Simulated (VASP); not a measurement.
# LuZn (Pm-3m) in VASP: further runs, part 2 of 2

VASP 6.6.1. Earlier steps stand in the parts before.

## 5. Single point, r2SCAN

This run uses another cell than the first one, of 20.71 Å³/atom.

The input, POSCAR:

```
LuZn
1.0
    3.4598552044      0.0000000000      0.0000000000
    0.0000000000      3.4598552044      0.0000000000
    0.0000000000      0.0000000000      3.4598552044
Lu Zn
1 1
Direct
    0.0000000000      0.0000000000      0.0000000000
    0.5000000000      0.5000000000      0.5000000000
```

The input, INCAR.step1:

```
  ALGO = Normal
  EDIFF = 1E-4
  ENCUT = 520
  GGA = PE
  ISMEAR = 0
  LASPH = T
  LCHARG = F
  LREAL = F
  LWAVE = T
  NBANDS = 26
  NELM = 80
  PREC = Accurate
  SIGMA = 0.1
```

The input, INCAR.step2:

```
  ALGO = Normal
  EDIFF = 1E-7
  ENCUT = 520
  ISIF = 2
  ISMEAR = 0
  ISTART = 1
  LASPH = T
  LCHARG = F
  LMIXTAU = T
  LREAL = F
  LWAVE = F
  METAGGA = R2SCAN
  NBANDS = 26
  NELM = 80
  PREC = Accurate
  SIGMA = 0.1
```

The input, KPOINTS:

```
k-points
0
Gamma
  12 12 12
```

Potentials or basis: VASP PAW PBE potentials, release 64 (Lu, Zn).

Started as:

```
> cat potpaw_PBE.64/Lu/POTCAR potpaw_PBE.64/Zn/POTCAR > POTCAR
> cp INCAR.step1 INCAR
> mpirun -np 1 vasp_std > vasp.out
> cp INCAR.step2 INCAR
> mpirun -np 1 vasp_std > vasp.out
```

OUTCAR:

```text
EDIFF = 1E-7
   ENCUT = 520
   ISIF = 2
   ISMEAR = 0
   ISTART = 1
   LASPH = T
   LREAL = F
   METAGGA = R2SCAN
   NELM = 80
   PREC = Accurate

 ion  position               nearest neighbor table
   1  0.000  0.000  0.000-   2 3.00   2 3.00   2 3.00   2 3.00   2 3.00   2 3.00   2 3.00   2 3.00

   2  0.500  0.500  0.500-   1 3.00   1 3.00   1 3.00   1 3.00   1 3.00   1 3.00   1 3.00   1 3.00

  LATTYP: Found a simple cubic cell.
 ALAT       =     3.4598552044

  Lattice vectors:

 A1 = (   3.4598552044,   0.0000000000,   0.0000000000)
 A2 = (   0.0000000000,   3.4598552044,   0.0000000000)
 A3 = (   0.0000000000,   0.0000000000,   3.4598552044)

Analysis of symmetry for initial positions (statically):
=====================================================================
 Subroutine PRICEL returns:
 Original cell was already a primitive cell.

 Routine SETGRP: Setting up the symmetry group for a
 simple cubic supercell.

 Subroutine GETGRP returns: Found 48 space group operations
 (whereof 48 operations were pure point group operations)
 out of a pool of 48 trial point group operations.

The static configuration has the point symmetry O_h .

Analysis of symmetry for dynamics (positions and initial velocities):
=====================================================================
 Subroutine PRICEL returns:
 Original cell was already a primitive cell.

 Routine SETGRP: Setting up the symmetry group for a
 simple cubic supercell.

 Subroutine GETGRP returns: Found 48 space group operations
 (whereof 48 operations were pure point group operations)
 out of a pool of 48 trial point group operations.

[... 110 lines left out ...]
   PSTRESS=    0.0 pullay stress
   NELECT =      37.0000    total number of electrons
   NUPDOWN=      -1.0000    fix difference up-down
   EMIN   =  10.00;   EMAX   =-10.00  energy-range for DOS
   EFERMI =   0.00;   METHOD = LEGACY
   ISMEAR =     0;   SIGMA  =   0.10  broadening in eV -4-tet -1-fermi 0-gaus
   EFERMI_NEDOS =   21; number of points for ismear=-14 and -15
   IALGO  =     38    algorithm
   IMIX   =      4    mixing-type and parameters
     AMIX     =   0.40;   BMIX     =  1.00
     AMIX_MAG =   1.60;   BMIX_MAG =  1.00
  volume/ion in A,a.u.               =      20.71       139.75
  Fermi-wavevector in a.u.,A,eV,Ry     =   1.576706  2.979543 33.824123  2.486003
  Thomas-Fermi vector in A             =   2.677499
   LORBIT       =      0    0 simple, 1 ext, 2 COOP (PROOUT), +10 PAW based schemes
   METAGGA = R2SCAN    functional components
   LHFCALC =     F    Hartree Fock is set to
   AEXX    =    0.0000 exact exchange contribution
   IVDW    =     0    specifies the selected vdW correction
   LEPSILON=     F    determine dielectric tensor
   LRPA    =     F    only Hartree local field effects (RPA)
 non-spin polarized calculation
 Gauss-broadening in eV      SIGMA  =   0.10
  energy-cutoff  :      520.00
  volume of cell :       41.42
 maximum number of plane-waves:      1141
 NGX is ok and might be reduce to    28
   NGX = 13   NGY = 13   NGZ = 13

 number of electron      36.9999985 magnetization

 Free energy of the ion-electron system (eV)
  ---------------------------------------------------
  ext. energy  EPLUGINS =         0.00000000
  ---------------------------------------------------
  free energy    TOTEN  =       -47.74337756 eV

  energy without entropy =      -47.73604085  energy(sigma->0) =      -47.73970920

 E-fermi :   2.6982     XC(G=0): -12.3619

 val. band max:        2.6831995392   @ k =   0.3333   0.2500   0.0000
 cond. band min:       2.7076363119   @ k =   0.1667   0.1667   0.0000
 fundamental gap:      0.0244367727
 Fermi energy:         2.6981558710

 k-point     1 :       0.0000    0.0000    0.0000
  band No.  band energies     occupation
      1     -55.4073      2.00000
      2     -25.3036      2.00000
      3     -25.3036      2.00000
      4     -25.3036      2.00000
      5      -5.6902      2.00000
      6      -4.8549      2.00000
[... 685 lines left out ...]
     25      11.5406      0.00000
     26      12.3188      0.00000

 [... further k-points ...]

------------------------ aborting loop because EDIFF is reached ----------------------------------------

  FORCE on cell =-STRESS in cart. coord.  units (eV):
  Direction    XX          YY          ZZ          XY          YZ          ZX
  --------------------------------------------------------------------------------------
  -------------------------------------------------------------------------------------
  Total        0.1230262      0.1230262      0.1230262     -0.0000000     -0.0000000      0.0000000
  in kB        4.7592053      4.7592053      4.7592053     -0.0000000     -0.0000000      0.0000000
  external PRESSURE =       4.7592053 kB  Pullay stress =       0.0000000 kB

 VOLUME and BASIS-vectors are now :
 -----------------------------------------------------------------------------
  energy-cutoff  :      520.00
  volume of cell :       41.42
      direct lattice vectors                 reciprocal lattice vectors
     3.459855204  0.000000000  0.000000000     0.289029436  0.000000000  0.000000000
     0.000000000  3.459855204  0.000000000     0.000000000  0.289029436  0.000000000
     0.000000000  0.000000000  3.459855204     0.000000000  0.000000000  0.289029436

 POSITION                                       TOTAL-FORCE (eV/Angst)
 -----------------------------------------------------------------------------------
      0.00000      0.00000      0.00000         0.000000      0.000000      0.000000
      1.72993      1.72993      1.72993         0.000000      0.000000      0.000000
 -----------------------------------------------------------------------------------
    total drift:                                0.000000      0.000000      0.000000

  FREE ENERGIE OF THE ION-ELECTRON SYSTEM (eV)
  ---------------------------------------------------
  free  energy   TOTEN  =       -47.7433775572 eV

  energy  without entropy=      -47.7360408487  energy(sigma->0) =      -47.73970920
```

OUTCAR.step1:

```text
EDIFF = 1E-4
   ENCUT = 520
   GGA = PE
   ISMEAR = 0
   LASPH = T
[... 918 lines left out ...]
 -----------------------------------------------------------------------------------
      0.00000      0.00000      0.00000         0.000000      0.000000      0.000000
      1.72993      1.72993      1.72993         0.000000      0.000000      0.000000
 -----------------------------------------------------------------------------------
    total drift:                                0.000000      0.000000      0.000000

  FREE ENERGIE OF THE ION-ELECTRON SYSTEM (eV)
  ---------------------------------------------------
  free  energy   TOTEN  =        -6.3004459463 eV

  energy  without entropy=       -6.2907686414  energy(sigma->0) =       -6.29560729
```

OSZICAR.step1:

```text
N       E                     dE             d eps       ncg     rms          rms(c)
DAV:   1     0.174050569502E+03    0.17405E+03   -0.15540E+04  5698   0.462E+03
DAV:   2     0.814430687954E+01   -0.16591E+03   -0.16114E+03  4576   0.442E+02
DAV:   3    -0.608907739669E+01   -0.14233E+02   -0.14059E+02  4794   0.103E+02
DAV:   4    -0.658955483028E+01   -0.50048E+00   -0.49786E+00  6054   0.171E+01
DAV:   5    -0.659880355513E+01   -0.92487E-02   -0.92357E-02  5192   0.224E+00    0.499E+00
DAV:   6    -0.634139485648E+01    0.25741E+00   -0.11542E+00  5702   0.178E+01    0.277E+00
DAV:   7    -0.631084763954E+01    0.30547E-01   -0.16291E-01  5496   0.645E+00    0.113E+00
DAV:   8    -0.630082918061E+01    0.10018E-01   -0.24699E-02  6180   0.158E+00    0.176E-01
DAV:   9    -0.630037996384E+01    0.44922E-03   -0.17692E-03  6778   0.721E-01    0.924E-02
DAV:  10    -0.630044594631E+01   -0.65982E-04   -0.35609E-04  5048   0.250E-01
   1 F= -.63004459E+01 E0= -.62956073E+01  d E =-.967730E-02
```

Wall time 7.8 min (1 thread of Oxide Virtual Turin-like, shared host); peak memory 0.22 GiB.

Results:

```yaml
Free_energy: -47.7434 eV
Pressure: 0.5 GPa
Band_gap_on_the_k_mesh: zero (an odd number of electrons rules out a gap without spin polarisation)
```

Levels at points of the mesh, in eV from the Fermi level:
| k point | band 15 | band 16 | band 17 | band 18 | band 19 | band 20 | band 21 | band 22 | band 23 | band 24 |
| --- | --- | --- | --- | --- | --- | --- | --- | --- | --- | --- |
| (0.00, 0.00, 0.00) | -5.31 | -5.31 | -5.29 | 0.25 | 0.25 | 5.20 | 5.20 | 5.20 | 5.40 | 5.40 |
| (0.50, 0.00, 0.00) | -5.27 | -5.27 | -4.60 | -4.43 | 0.82 | 1.87 | 1.87 | 5.56 | 6.80 | 8.72 |
| (0.50, 0.50, 0.00) | -5.28 | -5.27 | -4.22 | -0.62 | -0.62 | 0.03 | 3.57 | 3.57 | 6.98 | 7.85 |
| (0.50, 0.50, 0.50) | -5.29 | -5.29 | -2.13 | -2.13 | -2.13 | 0.13 | 5.39 | 5.39 | 5.39 | 7.15 |

Caveat: the PAW data sets were made with another functional, which shifts forces and pressure a little; spin-orbit coupling is left out, which moves the levels of the heavy elements.

## 6. Summary

```tsv
cell	k mesh	gap on the mesh (eV)	pressure (GPa)
a = 3.491 Å, 2 atoms	6 × 6 × 6	none	-1.3
a = 3.389 Å, 2 atoms	12 × 12 × 12	none	5.7
a = 3.425 Å, 2 atoms	12 × 12 × 12	none	2.9
a = 3.460 Å, 2 atoms	12 × 12 × 12	none	0.5
```

Alike in all rows: task single point; level r2SCAN; potentials or basis VASP PAW PBE potentials, release 64 (Lu, Zn); no spin polarisation; cutoff (eV) 520; smearing gaussian 0.1 eV.

Caveats: the PAW data sets were made with another functional, which shifts forces and pressure a little; spin-orbit coupling is left out, which moves the levels of the heavy elements; the cell stands under pressure (at least some runs).

Total energies depend on the potentials used, so only differences within one code and one set of settings carry meaning.

The gap in the log of VASP goes by the Fermi energy; the results here count the filled bands.